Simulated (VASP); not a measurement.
Wanted: the native input for a VASP 6.6.1 run.

```
Task                   : band structure
Functional             : r2SCAN
Potentials or basis    : VASP PAW PBE potentials, release 64 (Br, Cr_pv)
Cutoff                 : 520 eV
k mesh                 : 8 × 8 × 4
Occupations            : gaussian, width 0.02 eV
Spin                   : collinear spin, ferromagnetic start
Starting moments       : [0.0, 0.0, 3.0] μB
Ladder                 : gaps
Further INCAR settings : ALGO = Normal; EDIFF = 1e-06; NBANDS = 24
```

The structure of CrBr2 lies in POSCAR:

```
CrBr2
1.0
    3.7446690000     -1.8310550000      0.0000000000
    3.7446690000      1.8310550000      0.0000000000
   -0.7268470000      0.0000000000      6.4659460000
Br Cr
2 1
Direct
    0.3542260000      0.3542260000      0.7667720000
    0.6457740000      0.6457740000      0.2332280000
    0.0000000000      0.0000000000      0.0000000000
```

The cell is a database's computed one.

One way to write it, as run:

INCAR

```
PREC     = Accurate       # precision mode
ENCUT    = 520            # plane-wave cutoff, eV
EDIFF    = 1E-6           # SCF threshold, eV
ISMEAR   = 0              # smearing method
SIGMA    = 0.02           # smearing width, eV
LREAL    = F              # projectors in reciprocal space
LASPH    = T              # aspherical terms in the spheres
NELM     = 150            # most SCF steps
ALGO     = Normal         # electronic algorithm
ISIF     = 2              # what is computed and relaxed
LWAVE    = F              # write WAVECAR
LCHARG   = F              # write CHGCAR
ISPIN    = 2              # spin polarisation
MAGMOM   = 0 0 3          # initial moments
LORBIT   = 11             # projections on sites
LMAXMIX  = 4              # l up to which the mixer works
METAGGA  = R2SCAN         # meta-GGA
LMIXTAU  = T            
NBANDS   = 24             # bands
```

KPOINTS

```
Automatic mesh
0
Gamma
  8 8 4
```

KPOINTS_OPT

```
path GYFLI,I1ZF1,YX1,XGN,MG
15
line-mode
reciprocal
 0.0000000000  0.0000000000  0.0000000000  G
 0.5000000000  0.5000000000 -1.0000000000  Y

 0.5000000000  0.5000000000 -1.0000000000  Y
 0.2559346213  0.2559346213 -1.3555755693  F

 0.2559346213  0.2559346213 -1.3555755693  F
 0.5000000000  0.5000000000 -0.5000000000  L

 0.5000000000  0.5000000000 -0.5000000000  L
 0.6972530148  0.3027469852 -0.5000000000  I

 0.3027469852 -0.3027469852  0.5000000000  I1
 0.0000000000  0.0000000000  0.5000000000  Z

 0.0000000000  0.0000000000  0.5000000000  Z
 0.7440653787  0.7440653787  0.3555755693  F1

 0.5000000000  0.5000000000 -1.0000000000  Y
 0.6248424556  0.3751575444 -1.0000000000  X1

 0.3751575444 -0.3751575444  0.0000000000  X
 0.0000000000  0.0000000000  0.0000000000  G

 0.0000000000  0.0000000000  0.0000000000  G
 0.5000000000  0.0000000000 -0.5000000000  N

 0.5000000000  0.0000000000  0.0000000000  M
 0.0000000000  0.0000000000  0.0000000000  G
```

Potentials or basis: VASP PAW PBE potentials, release 64 (Br, Cr_pv).

The run is started by

```console
$ cat potpaw_PBE.64/Br/POTCAR potpaw_PBE.64/Cr_pv/POTCAR > POTCAR
$ mpirun -np 1 vasp_std > vasp.out
```

It gave:

```
Pressure                                              : -0.7 GPa
Largest force                                         : 0.088 eV/Å
Band gap on the k mesh                                : 1.01 eV, indirect (least direct gap 1.19 eV)
Band gap along the path                               : 1.01 eV, indirect (least direct gap 1.21 eV)
Net moment                                            : 4.00 μB per cell
Site moments                                          : Br -0.03; Cr +3.76 μB
Valence electrons inside the program's atomic spheres : Br 4.92; Cr 10.50
```

Caveat: the PAW data sets were made with another functional, which shifts forces and pressure a little.

Wall time 25 min on 1 thread of Intel(R) Xeon(R) Platinum 8259CL CPU @ 2.50GHz (Skylake/Cascade Lake) (shared host), peak memory 0.57 GiB.
